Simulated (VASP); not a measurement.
# Hf7BO16 (a cell with a defect) in VASP: single point with PBE

Aim: the single point of Hf7BO16 (a cell with a defect) with PBE.

Everything below comes from runs of VASP 6.6.1. Logs are shortened: lines on timing, memory, paths and dates and some standing lists are left out, and cuts for length are marked.

## Step 1: The cell of the first run

The cell holds a defect, 24 atoms: a = 7.234 Å, b = 7.234 Å, c = 7.234 Å, α = 60.00°, β = 60.00°, γ = 60.00°.

## Step 2: Single point, PBE

INCAR

```
SYSTEM = Hf7BO16
  ALGO = Normal
  EDIFF = 1E-7
  ENCUT = 520
  GGA = PE
  ISIF = 2
  ISMEAR = -1
  LASPH = .TRUE.
  LCHARG = .FALSE.
  LREAL = Auto
  LWAVE = .FALSE.
  NBANDS = 102
  NELECT = 170.0
  NELM = 100
  PREC = Accurate
  SIGMA = 0.01
```

KPOINTS

```
k-points
0
G
  3 3 3
  0 0 0
```

POSCAR

```
Hf7BO16
1.0
    0.0000000000      5.1150000000      5.1150000000
    5.1150000000      0.0000000000      5.1150000000
    5.1150000000      5.1150000000      0.0000000000
B Hf O
1 7 16
Direct
    0.0000000000      0.0000000000      0.0000000000
    0.0000000000      0.0000000000      0.5000000000
    0.0000000000      0.5000000000      0.0000000000
    0.0000000000      0.5000000000      0.5000000000
    0.5000000000      0.0000000000      0.0000000000
    0.5000000000      0.0000000000      0.5000000000
    0.5000000000      0.5000000000      0.0000000000
    0.5000000000      0.5000000000      0.5000000000
    0.1234652343      0.1234652343      0.1234652343
    0.1234652343      0.1234652343      0.6296042971
    0.1234652343      0.6296042971      0.1234652343
    0.1255024825      0.6248325058      0.6248325058
    0.6296042971      0.1234652343      0.1234652343
    0.6248325058      0.1255024825      0.6248325058
    0.6248325058      0.6248325058      0.1255024825
    0.6248325058      0.6248325058      0.6248325058
    0.3751674942      0.3751674942      0.3751674942
    0.3751674942      0.3751674942      0.8744975175
    0.3751674942      0.8744975175      0.3751674942
    0.3703957029      0.8765347657      0.8765347657
    0.8744975175      0.3751674942      0.3751674942
    0.8765347657      0.3703957029      0.8765347657
    0.8765347657      0.8765347657      0.3703957029
    0.8765347657      0.8765347657      0.8765347657
```

Potentials or basis: VASP PAW PBE potentials, release 64 (B, Hf_pv, O).

On the command line:

```sh
$ cat potpaw_PBE.64/B/POTCAR potpaw_PBE.64/Hf_pv/POTCAR potpaw_PBE.64/O/POTCAR > POTCAR
$ mpirun -np 1 vasp_std > vasp.out
```

OUTCAR:

```text
SYSTEM = Hf7BO16
   EDIFF = 1E-7
   ENCUT = 520
   GGA = PE
   ISIF = 2
   ISMEAR = -1
   LASPH = .TRUE.
   LREAL = Auto
   NELECT = 170.0
   NELM = 100
   PREC = Accurate

 ion  position               nearest neighbor table
   1  0.000  0.000  0.000-
   2  0.000  0.000  0.500-  19 2.22  21 2.22  12 2.22  14 2.22   9 2.22  10 2.22  23 2.22  24 2.22
                             4 3.62   6 3.62   3 3.62   5 3.62   3 3.62   4 3.62   8 3.62   5 3.62
   3  0.000  0.500  0.000-  12 2.22  15 2.22  18 2.22  21 2.22   9 2.22  11 2.22  22 2.22  24 2.22
                             4 3.62   7 3.62   2 3.62   4 3.62   8 3.62   2 3.62   5 3.62   5 3.62
   4  0.000  0.500  0.500-  21 2.22  12 2.22  17 2.22  16 2.22  10 2.22  11 2.22  22 2.22  23 2.22
                             8 3.62   2 3.62   3 3.62   3 3.62   7 3.62   2 3.62   6 3.62   6 3.62
   5  0.500  0.000  0.000-  14 2.22  15 2.22  18 2.22  19 2.22   9 2.22  13 2.22  20 2.22  24 2.22
                             6 3.62   7 3.62   2 3.62   6 3.62   8 3.62   3 3.62   7 3.62   8 3.62
   6  0.500  0.000  0.500-  19 2.22  14 2.22  17 2.22  16 2.22  10 2.22  13 2.22  20 2.22  23 2.22
                             8 3.62   2 3.62   5 3.62   5 3.62   7 3.62   4 3.62   7 3.62   8 3.62
   7  0.500  0.500  0.000-  18 2.22  15 2.22  17 2.22  16 2.22  11 2.22  13 2.22  20 2.22  22 2.22
                             8 3.62   3 3.62   5 3.62   4 3.62   6 3.62   8 3.62   5 3.62   6 3.62
   8  0.500  0.500  0.500-  16 2.21  17 2.21  15 2.21  12 2.21  14 2.21  18 2.21  19 2.21  21 2.21
                             7 3.62   4 3.62   6 3.62   3 3.62   5 3.62   7 3.62   2 3.62   5 3.62
   9  0.123  0.123  0.123-   2 2.22   3 2.22   5 2.22
  10  0.123  0.123  0.630-   2 2.22   4 2.22   6 2.22
  11  0.123  0.630  0.123-   3 2.22   4 2.22   7 2.22
  12  0.126  0.625  0.625-   8 2.21   4 2.22   3 2.22   2 2.22
  13  0.630  0.123  0.123-   5 2.22   6 2.22   7 2.22
  14  0.625  0.126  0.625-   8 2.21   6 2.22   5 2.22   2 2.22
  15  0.625  0.625  0.126-   8 2.21   7 2.22   3 2.22   5 2.22
  16  0.625  0.625  0.625-   8 2.21   6 2.22   7 2.22   4 2.22
  17  0.375  0.375  0.375-   8 2.21   6 2.22   7 2.22   4 2.22
  18  0.375  0.375  0.874-   8 2.21   7 2.22   3 2.22   5 2.22
  19  0.375  0.874  0.375-   8 2.21   6 2.22   2 2.22   5 2.22
  20  0.370  0.877  0.877-   5 2.22   6 2.22   7 2.22
  21  0.874  0.375  0.375-   8 2.21   4 2.22   2 2.22   3 2.22
  22  0.877  0.370  0.877-   3 2.22   4 2.22   7 2.22
  23  0.877  0.877  0.370-   2 2.22   4 2.22   6 2.22
  24  0.877  0.877  0.877-   2 2.22   3 2.22   5 2.22

  LATTYP: Found a face centered cubic cell.
 ALAT       =    10.2300000000

  Lattice vectors:

 A1 = (   0.0000000000,   5.1150000000,   5.1150000000)
 A2 = (   5.1150000000,   0.0000000000,   5.1150000000)
 A3 = (   5.1150000000,   5.1150000000,   0.0000000000)

Analysis of symmetry for initial positions (statically):
=====================================================================
 Subroutine PRICEL returns:
 Original cell was already a primitive cell.

 Routine SETGRP: Setting up the symmetry group for a
 face centered cubic supercell.

 Subroutine GETGRP returns: Found 48 space group operations
 (whereof 48 operations were pure point group operations)
 out of a pool of 48 trial point group operations.

The static configuration has the point symmetry O_h .

Analysis of symmetry for dynamics (positions and initial velocities):
=====================================================================
 Subroutine PRICEL returns:
 Original cell was already a primitive cell.

 Routine SETGRP: Setting up the symmetry group for a
 face centered cubic supercell.

 Subroutine GETGRP returns: Found 48 space group operations
 (whereof 48 operations were pure point group operations)
 out of a pool of 48 trial point group operations.

The dynamic configuration has the point symmetry O_h .

 Subroutine INISYM returns: Found 48 space group operations
 (whereof 48 operations are pure point group operations),
 and found     1 'primitive' translations

----------------------------------------------------------------------------------------

                                     Primitive cell

  volume of cell :     267.6498

  direct lattice vectors                    reciprocal lattice vectors
     0.000000000  5.115000000  5.115000000    -0.097751711  0.097751711  0.097751711
     5.115000000  0.000000000  5.115000000     0.097751711 -0.097751711  0.097751711
     5.115000000  5.115000000  0.000000000     0.097751711  0.097751711 -0.097751711

  length of vectors
     7.233702372  7.233702372  7.233702372     0.169310929  0.169310929  0.169310929

  position of ions in fractional coordinates (direct lattice)
     0.000000000  0.000000000  0.000000000
     0.000000000  0.000000000  0.500000000
     0.000000000  0.500000000  0.000000000
     0.000000000  0.500000000  0.500000000
     0.500000000  0.000000000  0.000000000
     0.500000000  0.000000000  0.500000000
[... 16 lines left out ...]
     0.876534766  0.876534766  0.370395703
     0.876534766  0.876534766  0.876534766

  ion indices of the primitive-cell ions
   primitive index   ion index
                 1           1
                 2           2
                 3           3
                 4           4
                 5           5
                 6           6
[... 16 lines left out ...]
                23          23
                24          24

----------------------------------------------------------------------------------------

 KPOINTS: k-points

Automatic generation of k-mesh.
 Grid dimensions read from file:
 generate k-points for:    3    3    3

 Generating k-lattice:

  Cartesian coordinates                     Fractional coordinates (reciprocal lattice)
    -0.032583904  0.032583904  0.032583904     0.333333333  0.000000000  0.000000000
     0.032583904 -0.032583904  0.032583904     0.000000000  0.333333333  0.000000000
     0.032583904  0.032583904 -0.032583904     0.000000000  0.000000000  0.333333333

  Length of vectors
     0.056436976  0.056436976  0.056436976

  Shift w.r.t. Gamma in fractional coordinates (k-lattice)
     0.000000000  0.000000000  0.000000000

 Subroutine IBZKPT returns following result:
 ===========================================

 Found      4 irreducible k-points:

 Following reciprocal coordinates:
            Coordinates               Weight
  0.000000  0.000000  0.000000      1.000000
  0.333333  0.000000  0.000000      8.000000
  0.333333  0.333333  0.000000      6.000000
 -0.333333  0.333333  0.000000     12.000000
   k-points           NKPTS =      4   k-points in BZ     NKDIM =      4   number of bands    NBANDS=    102
   number of dos      NEDOS =    301   number of ions     NIONS =     24
   total plane-waves  NPLWV = 157464
   dimension x,y,z NGX =    54 NGY =   54 NGZ =   54
   dimension x,y,z NGXF=   108 NGYF=  108 NGZF=  108
   ions per type =               1   7  16
   NGX,Y,Z   is equivalent  to a cutoff of  12.41, 12.41, 12.41 a.u.
   NGXF,Y,Z  is equivalent  to a cutoff of  24.82, 24.82, 24.82 a.u.
 SYSTEM =  Hf7BO16
   PREC   = accura    normal or accurate (medium, high low for compatibility)
   ISTART =      0    job   : 0-new  1-cont  2-samecut
   ICHARG =      2    charge: 1-file 2-atom 10-const
   ISPIN  =      1    spin polarized calculation?
   LNONCOLLINEAR =      F non collinear calculations
   LSORBIT =      F    spin-orbit coupling
   LASPH  =      T    aspherical Exc in radial PAW
   ENCUT  =  520.0 eV  38.22 Ry    6.18 a.u.  13.45 13.45 13.45*2*pi/ulx,y,z
   NELM   =    100;   NELMIN=  2; NELMDL= -5     # of ELM steps
   EDIFF  = 0.1E-06   stopping-criterion for ELM
   LREAL  =      T    real-space projection
   EDIFFG = 0.1E-05   stopping-criterion for IOM
   NSW    =      0    number of steps for IOM
   IBRION =     -1    ionic relax: 0-MD 1-quasi-New 2-CG
   NFREE  =      0    steps in history (QN), initial steepest desc. (CG)
   ISIF   =      2    stress and relaxation
   ISYM   =      2    0-nonsym 1-usesym 2-fastsym
   POTIM  = 0.5000    time-step for ionic-motion
   TEBEG  =    0.0;   TEEND  =   0.0 temperature during run
   PSTRESS=    0.0 pullay stress
   NELECT =     170.0000    total number of electrons
   NUPDOWN=      -1.0000    fix difference up-down
   EMIN   =  10.00;   EMAX   =-10.00  energy-range for DOS
   EFERMI =   0.00;   METHOD = LEGACY
   ISMEAR =    -1;   SIGMA  =   0.01  broadening in eV -4-tet -1-fermi 0-gaus
   EFERMI_NEDOS =   21; number of points for ismear=-14 and -15
   IALGO  =     38    algorithm
   IMIX   =      4    mixing-type and parameters
     AMIX     =   0.40;   BMIX     =  1.00
     AMIX_MAG =   1.60;   BMIX_MAG =  1.00
  volume/ion in A,a.u.               =      11.15        75.26
  Fermi-wavevector in a.u.,A,eV,Ry     =   1.407242  2.659302 26.944032  1.980330
  Thomas-Fermi vector in A             =   2.529521
   LORBIT       =      0    0 simple, 1 ext, 2 COOP (PROOUT), +10 PAW based schemes
   GGA     = PE    functional components
   LHFCALC =     F    Hartree Fock is set to
   AEXX    =    0.0000 exact exchange contribution
   IVDW    =     0    specifies the selected vdW correction
   LEPSILON=     F    determine dielectric tensor
   LRPA    =     F    only Hartree local field effects (RPA)
 non-spin polarized calculation
  energy-cutoff  :      520.00
  volume of cell :      267.65
 maximum number of plane-waves:      7239
 NGX is ok and might be reduce to    54
   NGX = 27   NGY = 27   NGZ = 27

 number of electron     169.9999962 magnetization

 Free energy of the ion-electron system (eV)
  ---------------------------------------------------
  ext. energy  EPLUGINS =         0.00000000
  ---------------------------------------------------
  free energy    TOTEN  =      -220.41218872 eV

  energy without entropy =     -220.41218872  energy(sigma->0) =     -220.41218872

 E-fermi :   4.2317     XC(G=0): -11.5341

 val. band max:        4.0273887546   @ k =   0.0000   0.0000   0.0000
 cond. band min:       4.6990678500   @ k =   0.0000   0.0000   0.0000
 fundamental gap:      0.6716790954
 Fermi energy:         4.2317376183

 k-point     1 :       0.0000    0.0000    0.0000
  band No.  band energies     occupation
      1     -26.7930      2.00000
      2     -26.7930      2.00000
      3     -26.7930      2.00000
      4     -26.6024      2.00000
      5     -26.4817      2.00000
      6     -26.4817      2.00000
[... 89 lines left out ...]
     96       8.2361      0.00000
     97       8.3344      0.00000

 k-point     2 :       0.3333    0.0000    0.0000
  band No.  band energies     occupation
      1     -26.7703      2.00000
      2     -26.7703      2.00000
      3     -26.7341      2.00000
      4     -26.5608      2.00000
      5     -26.5170      2.00000
      6     -26.4424      2.00000
[... 89 lines left out ...]
     96       8.4006      0.00000
     97       8.4927      0.00000

 k-point     3 :       0.3333    0.3333    0.0000
  band No.  band energies     occupation
      1     -26.7529      2.00000
      2     -26.7529      2.00000
      3     -26.7332      2.00000
      4     -26.5350      2.00000
      5     -26.4808      2.00000
      6     -26.4761      2.00000
[... 89 lines left out ...]
     96       8.1904      0.00000
     97       8.4299      0.00000

 k-point     4 :      -0.3333    0.3333    0.0000
  band No.  band energies     occupation
      1     -26.7491      2.00000
      2     -26.7252      2.00000
      3     -26.7216      2.00000
      4     -26.5161      2.00000
      5     -26.5082      2.00000
      6     -26.4575      2.00000
[... 89 lines left out ...]
     96       8.2792      0.00000
     97       8.4024      0.00000
 [bands above 97 left out]

------------------------ aborting loop because EDIFF is reached ----------------------------------------

  FORCE on cell =-STRESS in cart. coord.  units (eV):
  Direction    XX          YY          ZZ          XY          YZ          ZX
  --------------------------------------------------------------------------------------
  -------------------------------------------------------------------------------------
  Total       -9.6175568     -9.6175568     -9.6175568     -0.0000000     -0.0000000      0.0000000
  in kB      -57.5716174    -57.5716174    -57.5716174     -0.0000000     -0.0000000      0.0000000
  external PRESSURE =     -57.5716174 kB  Pullay stress =       0.0000000 kB

 VOLUME and BASIS-vectors are now :
 -----------------------------------------------------------------------------
  energy-cutoff  :      520.00
  volume of cell :      267.65
      direct lattice vectors                 reciprocal lattice vectors
     0.000000000  5.115000000  5.115000000    -0.097751711  0.097751711  0.097751711
     5.115000000  0.000000000  5.115000000     0.097751711 -0.097751711  0.097751711
     5.115000000  5.115000000  0.000000000     0.097751711  0.097751711 -0.097751711

 POSITION                                       TOTAL-FORCE (eV/Angst)
 -----------------------------------------------------------------------------------
      0.00000      0.00000      0.00000         0.000000      0.000000     -0.000000
      2.55750      2.55750      0.00000         0.000000      0.000000     -0.000000
      2.55750      0.00000      2.55750         0.000000      0.000000      0.000000
      5.11500      2.55750      2.55750         0.000000      0.000000      0.000000
      0.00000      2.55750      2.55750         0.000000      0.000000      0.000000
      2.55750      5.11500      2.55750         0.000000      0.000000      0.000000
[... 16 lines left out ...]
      6.37805      6.37805      8.96695         0.053778      0.053778     -0.053778
      8.96695      8.96695      8.96695        -0.053778     -0.053778     -0.053778
 -----------------------------------------------------------------------------------
    total drift:                               -0.000000     -0.000000     -0.000000

  FREE ENERGIE OF THE ION-ELECTRON SYSTEM (eV)
  ---------------------------------------------------
  free  energy   TOTEN  =      -220.4121887164 eV

  energy  without entropy=     -220.4121887164  energy(sigma->0) =     -220.41218872
```

It took 5.3 min on 1 thread of Intel Xeon Platinum 8259CL at 2.50GHz (Skylake/Cascade Lake), shared host; peak memory 0.44 GiB.

What came out:

```yaml
Free_energy: -220.4122 eV
Largest_force: 0.093 eV/Å
```

Forces on the atoms (eV/Å):
```
B    0.000  0.000  0.000
Hf   0.000  0.000  0.000
Hf   0.000  0.000  0.000
Hf   0.000  0.000  0.000
Hf   0.000  0.000  0.000
Hf   0.000  0.000  0.000
Hf   0.000  0.000  0.000
Hf   0.000  0.000  0.000
O    0.054  0.054  0.054
O   -0.054 -0.054  0.054
O   -0.054  0.054 -0.054
O    0.012 -0.012 -0.012
O    0.054 -0.054 -0.054
O   -0.012  0.012 -0.012
O   -0.012 -0.012  0.012
O    0.012  0.012  0.012
O   -0.012 -0.012 -0.012
O    0.012  0.012 -0.012
O    0.012 -0.012  0.012
O   -0.054  0.054  0.054
O   -0.012  0.012  0.012
O    0.054 -0.054  0.054
O    0.054  0.054 -0.054
O   -0.054 -0.054 -0.054
```

Caveat: the cell carries a net charge on a neutralising background, which shifts energy and pressure; the cell is charged against a uniform background, so pressure and absolute levels hang on convention; spin-orbit coupling is left out, which moves the levels of the heavy elements.
